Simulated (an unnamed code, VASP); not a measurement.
# CoSi2: VASP beside the unnamed code

One calculation is typed for both programs; each brings its own data sets. How far apart do they land? The cell is taken from a series of runs on this material, whose earlier steps may have relaxed, scaled, displaced or heated it; both programs get it as it stands.

Calculated with the unnamed code; plane waves, with VASP 6.6.1 beside it; PBEsol.

## Step 1: The starting structure

It takes space group I4/mmm (No. 139, tetragonal). Conventional cell: a = 3.771 Å, b = 3.771 Å, c = 5.259 Å, α = 90.00°, β = 90.00°, γ = 90.00°. Si has 4 Co at 2.30 Å nearest. Nearest to Co lie 8 Si at 2.30 Å. Farther neighbours are not listed.

## Step 2: VASP: zone-centre phonons, PBEsol

Second derivatives magnify differences that forces hide, and they need a tight electronic threshold.

Lines of VASP's logs that name or quote its potential files are left out.

Input file INCAR:

```
SYSTEM = CoSi2
PREC = Accurate
ENCUT = 600
EDIFF = 1E-08
NELM = 120
ISMEAR = 1
SIGMA = 0.2
LREAL = .FALSE.
ALGO = Normal
GGA = PS
NBANDS = 14
LASPH = .TRUE.
LORBIT = 11
LWAVE = .FALSE.
LCHARG = .FALSE.
ISIF = 2
IBRION = 8
GGA_COMPAT = .FALSE.
KPAR = 2
```

Input file POSCAR:

```
CoSi2
1.0
    0.0000000000      2.6664094168      2.6297122727
    2.6664094168      0.0000000000      2.6297122727
    2.6664094168      2.6664094168      0.0000000000
Si Co
2 1
Direct
    0.2500000000      0.2500000000      0.2500000000
    0.7500000000      0.7500000000      0.7500000000
    0.0000000000      0.0000000000      0.0000000000
```

Input file KPOINTS:

```
Automatic mesh
0
Gamma
16 16 16
0 0 0
```

Potentials, in the order of the species: Si and Co (PBE family, release 64).

Run with:

```bash
$ mpirun -np 2 vasp_std
```

Numbers of over 12 decimals in the logs are rounded to 6 here.

Log:

```text
[banner, memory and clock lines left out]
running    2 mpi-ranks, on    1 nodes
 distrk:  each k-point on    1 cores,    2 groups
 distr:  one band on    1 cores,    1 groups

 POSCAR found type information on POSCAR SiCo
 POSCAR found :  2 types and       3 ions
|                                                                             |
|               ----> ADVICE to this user running VASP <----                  |
|                                                                             |
|     You enforced a specific xc type in the INCAR file but a different       |
|     [... a line on the potential file left out ...]
|     I HOPE YOU KNOW WHAT YOU ARE DOING!                                     |
|                                                                             |

 LDA part: xc-table for (Slater+PW92), standard interpolation
 POSCAR, INCAR and KPOINTS ok, starting setup
 FFT: planning ... GRIDC
 FFT: planning ... GRID_SOFT
 FFT: planning ... GRID
 WAVECAR not read
 entering main loop
       N       E                     dE             d eps       ncg     rms          rms(c)
DAV:   1     0.703937674490E+02    0.70394E+02   -0.76243E+03  9796   0.131E+03
DAV:   2    -0.184052312554E+02   -0.88799E+02   -0.80967E+02 10156   0.241E+02
DAV:   3    -0.225293872586E+02   -0.41242E+01   -0.40014E+01 12748   0.586E+01
DAV:   4    -0.226106892679E+02   -0.81302E-01   -0.81138E-01 11626   0.769E+00
DAV:   5    -0.226131595045E+02   -0.24702E-02   -0.24698E-02 13252   0.143E+00    0.154E+01
DAV:   6    -0.261824158491E+02   -0.35693E+01   -0.32745E+01 11258   0.123E+02    0.177E+01
DAV:   7    -0.210148478206E+02    0.51676E+01   -0.14103E+01 12516   0.961E+01    0.356E+00
DAV:   8    -0.210191023613E+02   -0.42545E-02   -0.97696E-01 11984   0.721E+00    0.193E+00
DAV:   9    -0.209802610967E+02    0.38841E-01   -0.99910E-02 12266   0.634E+00    0.464E-01
DAV:  10    -0.209798177915E+02    0.44331E-03   -0.71142E-03 14750   0.124E+00    0.112E-01
DAV:  11    -0.209796510001E+02    0.16679E-03   -0.64672E-04 14118   0.490E-01    0.405E-02
DAV:  12    -0.209796620333E+02   -0.11033E-04   -0.39192E-05 11682   0.523E-02    0.208E-02
DAV:  13    -0.209796602411E+02    0.17922E-05   -0.36708E-06 14596   0.263E-02    0.574E-03
DAV:  14    -0.209796602288E+02    0.12347E-07   -0.93270E-07 15280   0.140E-02    0.279E-03
DAV:  15    -0.209796603270E+02   -0.98209E-07   -0.13210E-07 14388   0.677E-03    0.748E-04
DAV:  16    -0.209796603420E+02   -0.15037E-07   -0.10211E-08  7460   0.121E-03    0.280E-04
DAV:  17    -0.209796603363E+02    0.56757E-08   -0.38464E-09  6650   0.665E-04
   1 F= -.20979660E+02 E0= -.20979922E+02  d E =0.785661E-03
 Linear response reoptimize wavefunctions to high precision
DAV:   1    -0.209796603383E+02   -0.19479E-08   -0.73644E-10  7586   0.389E-04
DAV:   2    -0.209796603383E+02   -0.25011E-10   -0.18818E-10  6176   0.127E-04
 Linear response DOF=           4
 Linear response progress:
  Degree of freedom:   1/  4
       N       E                     dE             d eps       ncg     rms          rms(c)
RMM:   1    -0.206146203737E-01   -0.20615E-01    0.27573E-02 76748   0.131E+00
RMM:   2    -0.179058344239E-01    0.27088E-02   -0.90268E-04 43393   0.584E-01    0.101E-01
RMM:   3    -0.181208790909E-01   -0.21504E-03   -0.52835E-04 51154   0.178E-01    0.538E-02
RMM:   4    -0.183309069557E-01   -0.21003E-03   -0.90016E-05 47667   0.747E-02    0.869E-03
RMM:   5    -0.183187280252E-01    0.12179E-04   -0.79745E-06 53296   0.224E-02    0.553E-03
RMM:   6    -0.182942156957E-01    0.24512E-04   -0.15583E-06 52798   0.944E-03    0.157E-03
RMM:   7    -0.183021398992E-01   -0.79242E-05   -0.71172E-08 47732   0.449E-03    0.841E-04
RMM:   8    -0.183075204150E-01   -0.53805E-05   -0.97714E-08 51606   0.243E-03    0.426E-04
RMM:   9    -0.183061128945E-01    0.14075E-05   -0.80061E-09 54345   0.750E-04    0.907E-05
RMM:  10    -0.183062197067E-01   -0.10681E-06   -0.13428E-10 56860   0.227E-04    0.242E-05
RMM:  11    -0.183062285412E-01   -0.88344E-08   -0.92536E-10 56049   0.735E-05    0.123E-05
 first order change of Fermi-energy  -0.32705E-04
 force on displaced ion       1 direction 1 :  -9.096   0.000   0.000
 Linear response progress:
  Degree of freedom:   2/  4
       N       E                     dE             d eps       ncg     rms          rms(c)
RMM:   1    -0.205702991397E-01   -0.20570E-01    0.30381E-02 43087   0.131E+00
RMM:   2    -0.179639136267E-01    0.26064E-02   -0.10449E-03 24586   0.576E-01    0.104E-01
RMM:   3    -0.181622311140E-01   -0.19832E-03   -0.52639E-04 28765   0.177E-01    0.547E-02
RMM:   4    -0.183738884596E-01   -0.21166E-03   -0.92635E-05 26976   0.744E-02    0.887E-03
RMM:   5    -0.183618191485E-01    0.12069E-04   -0.82255E-06 29912   0.226E-02    0.557E-03
RMM:   6    -0.183434127938E-01    0.18406E-04   -0.16854E-06 25636   0.139E-02    0.483E-03
RMM:   7    -0.183431665581E-01    0.24624E-06   -0.35622E-07 24121   0.964E-03    0.793E-04
RMM:   8    -0.183515236714E-01   -0.83571E-05   -0.12898E-07 29229   0.279E-03    0.459E-04
RMM:   9    -0.183507397143E-01    0.78396E-06   -0.22588E-08 30642   0.946E-04    0.137E-04
RMM:  10    -0.183504189345E-01    0.32078E-06   -0.12523E-09 29540   0.424E-04    0.496E-05
RMM:  11    -0.183505223712E-01   -0.10344E-06   -0.22328E-09 31154   0.150E-04    0.157E-05
RMM:  12    -0.183505139624E-01    0.84088E-08   -0.17189E-09 32249   0.450E-05    0.703E-06
 first order change of Fermi-energy  -0.15047E-03
 force on displaced ion       1 direction 3 :   0.000   0.000  -9.780
 Linear response progress:
  Degree of freedom:   3/  4
       N       E                     dE             d eps       ncg     rms          rms(c)
RMM:   1    -0.175988948150E+00   -0.17599E+00   -0.13336E-01 28309   0.268E+00
RMM:   2    -0.172389985713E+00    0.35990E-02   -0.30212E-03 24725   0.735E-01    0.194E-01
RMM:   3    -0.172315792897E+00    0.74193E-04   -0.57289E-04 27206   0.179E-01    0.113E-01
RMM:   4    -0.172920955640E+00   -0.60516E-03   -0.36270E-04 28946   0.134E-01    0.954E-03
RMM:   5    -0.172895761568E+00    0.25194E-04   -0.16610E-05 29201   0.350E-02    0.500E-03
RMM:   6    -0.172886623435E+00    0.91381E-05   -0.11941E-06 27696   0.112E-02    0.408E-03
RMM:   7    -0.172871266693E+00    0.15357E-04   -0.37933E-07 25432   0.765E-03    0.983E-04
RMM:   8    -0.172860308589E+00    0.10958E-04   -0.11251E-07 30170   0.234E-03    0.444E-04
RMM:   9    -0.172855565719E+00    0.47429E-05   -0.14809E-08 27882   0.110E-03    0.191E-04
RMM:  10    -0.172855533915E+00    0.31804E-07   -0.30201E-09 27732   0.427E-04    0.446E-05
RMM:  11    -0.172855624317E+00   -0.90403E-07   -0.16844E-09 30217   0.203E-04    0.244E-05
RMM:  12    -0.172855495645E+00    0.12867E-06   -0.10980E-09 30962   0.812E-05    0.492E-06
RMM:  13    -0.172855456826E+00    0.38819E-07   -0.11296E-09 32279   0.317E-05    0.291E-06
RMM:  14    -0.172855462491E+00   -0.56654E-08   -0.73392E-10 30059   0.258E-05    0.787E-07
 first order change of Fermi-energy   0.16245E-03
 force on displaced ion       3 direction 1 : -12.730   0.000   0.000
 Linear response progress:
  Degree of freedom:   4/  4
       N       E                     dE             d eps       ncg     rms          rms(c)
RMM:   1    -0.175834063828E+00   -0.17583E+00   -0.13192E-01 15952   0.267E+00
RMM:   2    -0.172444475584E+00    0.33896E-02   -0.29660E-03 13924   0.725E-01    0.194E-01
RMM:   3    -0.172373078249E+00    0.71397E-04   -0.55121E-04 15308   0.176E-01    0.113E-01
RMM:   4    -0.172993028270E+00   -0.61995E-03   -0.36544E-04 16240   0.135E-01    0.904E-03
RMM:   5    -0.172962383880E+00    0.30644E-04   -0.15740E-05 16351   0.343E-02    0.486E-03
RMM:   6    -0.172943012909E+00    0.19371E-04   -0.11899E-06 16636   0.837E-03    0.155E-03
RMM:   7    -0.172925532204E+00    0.17481E-04   -0.10934E-07 16445   0.275E-03    0.693E-04
RMM:   8    -0.172923627538E+00    0.19047E-05   -0.78464E-09 14639   0.131E-03    0.369E-04
RMM:   9    -0.172920621461E+00    0.30061E-05   -0.39471E-09 16108   0.541E-04    0.635E-05
RMM:  10    -0.172919901457E+00    0.72000E-06   -0.17267E-09 16675   0.183E-04    0.255E-05
RMM:  11    -0.172919880991E+00    0.20466E-07   -0.14981E-09 17142   0.856E-05    0.554E-06
RMM:  12    -0.172919922159E+00   -0.41167E-07   -0.13022E-09 17580   0.387E-05    0.316E-06
RMM:  13    -0.172919892966E+00    0.29192E-07   -0.11111E-09 18018   0.228E-05    0.599E-07
RMM:  14    -0.172919897422E+00   -0.44559E-08   -0.18203E-09 16455   0.168E-05    0.192E-07
 first order change of Fermi-energy  -0.14210E-04
 force on displaced ion       3 direction 3 :   0.000   0.000 -12.751
 Linear response finished
```

OUTCAR, selected parts (step 2):

```text
ion  position               nearest neighbor table
   1  0.250  0.250  0.250-   3 2.30   3 2.30   3 2.30   3 2.30   2 2.63   2 2.63   2 2.67   2 2.67
                             2 2.67   2 2.67
   2  0.750  0.750  0.750-   3 2.30   3 2.30   3 2.30   3 2.30   1 2.63   1 2.63   1 2.67   1 2.67
                             1 2.67   1 2.67
   3  0.000  0.000  0.000-   2 2.30   2 2.30   2 2.30   1 2.30   1 2.30   1 2.30   2 2.30   1 2.30

  LATTYP: Found a body centered tetragonal cell.
 ALAT       =     3.7708723601
 C/A-ratio  =     1.3947500852

 Subroutine GETGRP returns: Found 16 space group operations
 (whereof 16 operations were pure point group operations)

The static configuration has the point symmetry D_4h.

 Found    349 irreducible k-points:

   k-points           NKPTS =    349   k-points in BZ     NKDIM =    349   number of bands    NBANDS=     14

   dimension x,y,z NGX =    30 NGY =   30 NGZ =   30
   dimension x,y,z NGXF=    60 NGYF=   60 NGZF=   60

   ENCUT  =  600.0 eV  44.10 Ry    6.64 a.u.   7.48  7.48  7.53*2*pi/ulx,y,z

   NELECT =      17.0000    total number of electrons

 k-points in reciprocal lattice and weights: Automatic mesh
   0.00000000  0.00000000  0.00000000       0.000
   0.06250000 -0.00000000  0.00000000       0.002
   0.12500000 -0.00000000  0.00000000       0.002
   0.18750000  0.00000000  0.00000000       0.002
   0.25000000 -0.00000000  0.00000000       0.002
   0.31250000 -0.00000000  0.00000000       0.002
   0.37500000  0.00000000  0.00000000       0.002
   0.43750000  0.00000000  0.00000000       0.002
   0.50000000 -0.00000000  0.00000000       0.001
[...]
-0.31250000  0.18750000  0.50000000       0.001
  -0.25000000  0.25000000  0.50000000       0.000

 average (electrostatic) potential at core
       1 -78.8019       2 -78.8019       3 -77.7504

  Total        0.0069088      0.0069088      0.3527327      0.0000000     -0.0000000      0.0000000
  in kB        0.2960218      0.2960218     15.1134794      0.0000000     -0.0000000      0.0000000
  external PRESSURE =       5.2351744 kB  Pullay stress =       0.0000000 kB

  energy-cutoff  :      600.00
  volume of cell :       37.39
      direct lattice vectors                 reciprocal lattice vectors
     0.000000000  2.666409417  2.629712273    -0.187518090  0.187518090  0.190134870
     2.666409417  0.000000000  2.629712273     0.187518090 -0.187518090  0.190134870
     2.666409417  2.666409417  0.000000000     0.187518090  0.187518090 -0.190134870

 POSITION                                       TOTAL-FORCE (eV/Angst)
 -----------------------------------------------------------------------------------
      1.33320      1.33320      1.31486         0.000000      0.000000      0.000000
      3.99961      3.99961      3.94457        -0.000000     -0.000000     -0.000000
      0.00000      0.00000      0.00000         0.000000      0.000000      0.000000
 -----------------------------------------------------------------------------------
    total drift:                                0.000000     -0.000000     -0.000000

 Eigenvectors and eigenvalues of the dynamical matrix
 ----------------------------------------------------

   1 f  =   10.711729 THz    67.303777 2PiTHz  357.304814 cm-1    44.300131 meV
             X         Y         Z           dx          dy          dz
      1.333205  1.333205  1.314856     0.000000   -0.000000   -0.707107
      3.999614  3.999614  3.944568    -0.000000    0.000000    0.707107
      0.000000  0.000000  0.000000    -0.000000   -0.000000    0.000000

   2 f  =   10.409109 THz    65.402364 2PiTHz  347.210519 cm-1    43.048598 meV
             X         Y         Z           dx          dy          dz
      1.333205  1.333205  1.314856    -0.000000    0.000000   -0.505937
      3.999614  3.999614  3.944568    -0.000000    0.000000   -0.505937
      0.000000  0.000000  0.000000    -0.000000    0.000000    0.698610

   3 f  =   10.400175 THz    65.346229 2PiTHz  346.912511 cm-1    43.011650 meV
             X         Y         Z           dx          dy          dz
      1.333205  1.333205  1.314856    -0.505926   -0.000000   -0.000000
      3.999614  3.999614  3.944568    -0.505926    0.000000    0.000000
      0.000000  0.000000  0.000000     0.698626    0.000000    0.000000

   4 f  =   10.400175 THz    65.346229 2PiTHz  346.912511 cm-1    43.011650 meV
             X         Y         Z           dx          dy          dz
      1.333205  1.333205  1.314856     0.000000    0.505926    0.000000
      3.999614  3.999614  3.944568     0.000000    0.505926    0.000000
      0.000000  0.000000  0.000000    -0.000000   -0.698626    0.000000

   5 f  =   10.145928 THz    63.748746 2PiTHz  338.431730 cm-1    41.960168 meV
             X         Y         Z           dx          dy          dz
      1.333205  1.333205  1.314856     0.250415   -0.661281    0.000000
      3.999614  3.999614  3.944568    -0.250415    0.661281   -0.000000
      0.000000  0.000000  0.000000     0.000000    0.000000    0.000000

   6 f  =   10.145928 THz    63.748746 2PiTHz  338.431730 cm-1    41.960168 meV
             X         Y         Z           dx          dy          dz
      1.333205  1.333205  1.314856     0.661281    0.250415    0.000000
      3.999614  3.999614  3.944568    -0.661281   -0.250415   -0.000000
      0.000000  0.000000  0.000000     0.000000    0.000000    0.000000

   7 f/i=    0.000609 THz     0.003826 2PiTHz    0.020311 cm-1     0.002518 meV
             X         Y         Z           dx          dy          dz
      1.333205  1.333205  1.314856    -0.000000   -0.000000    0.493992
      3.999614  3.999614  3.944568    -0.000000   -0.000000    0.493992
      0.000000  0.000000  0.000000    -0.000000   -0.000000    0.715502

   8 f/i=    0.000832 THz     0.005229 2PiTHz    0.027761 cm-1     0.003442 meV
             X         Y         Z           dx          dy          dz
      1.333205  1.333205  1.314856     0.427533    0.247497    0.000000
      3.999614  3.999614  3.944568     0.427533    0.247497    0.000000
      0.000000  0.000000  0.000000     0.619216    0.358461    0.000000

   9 f/i=    0.000832 THz     0.005229 2PiTHz    0.027761 cm-1     0.003442 meV
             X         Y         Z           dx          dy          dz
      1.333205  1.333205  1.314856    -0.247497    0.427533    0.000000
      3.999614  3.999614  3.944568    -0.247497    0.427533    0.000000
      0.000000  0.000000  0.000000    -0.358461    0.619216    0.000000

 ELASTIC MODULI CONTR FROM IONIC RELAXATION (kBar)
 Direction    XX          YY          ZZ          XY          YZ          ZX
 --------------------------------------------------------------------------------
 XX          -0.0000      0.0000      0.0000     -0.0000     -0.0000      0.0000
 YY           0.0000     -0.0000     -0.0000      0.0000      0.0000     -0.0000
 ZZ          -0.0000      0.0000     -0.0000      0.0000      0.0000      0.0000
 XY          -0.0000      0.0000      0.0000   -563.3478     -0.0000      0.0000
 YZ          -0.0000      0.0000      0.0000     -0.0000   -650.6354      0.0000
 ZX           0.0000     -0.0000      0.0000      0.0000      0.0000   -642.2988
 --------------------------------------------------------------------------------
```

This run has no spin polarisation, so a moment on Co, if there is one, isn't seen. Its electron count is odd, so without a moment it is a metal by construction. Energies printed during the response cycles are not total energies of the cell.

[end of part 1 of 2]

[Lines on the potential files, build, host, timing and source positions are cut from VASP's logs without a mark.]

[Logs are printed without paths, hosts, clocks, repeated set-up lines and the standing remarks that a program may print on its own settings, such as how far it seeks lower states.]

[Hosts, paths, dates, database ids (printed as entryN), source tags and the programs' standing remarks are cut or masked in the printed files.]

[VASP runs that did not converge can be left out without a line of their own.]
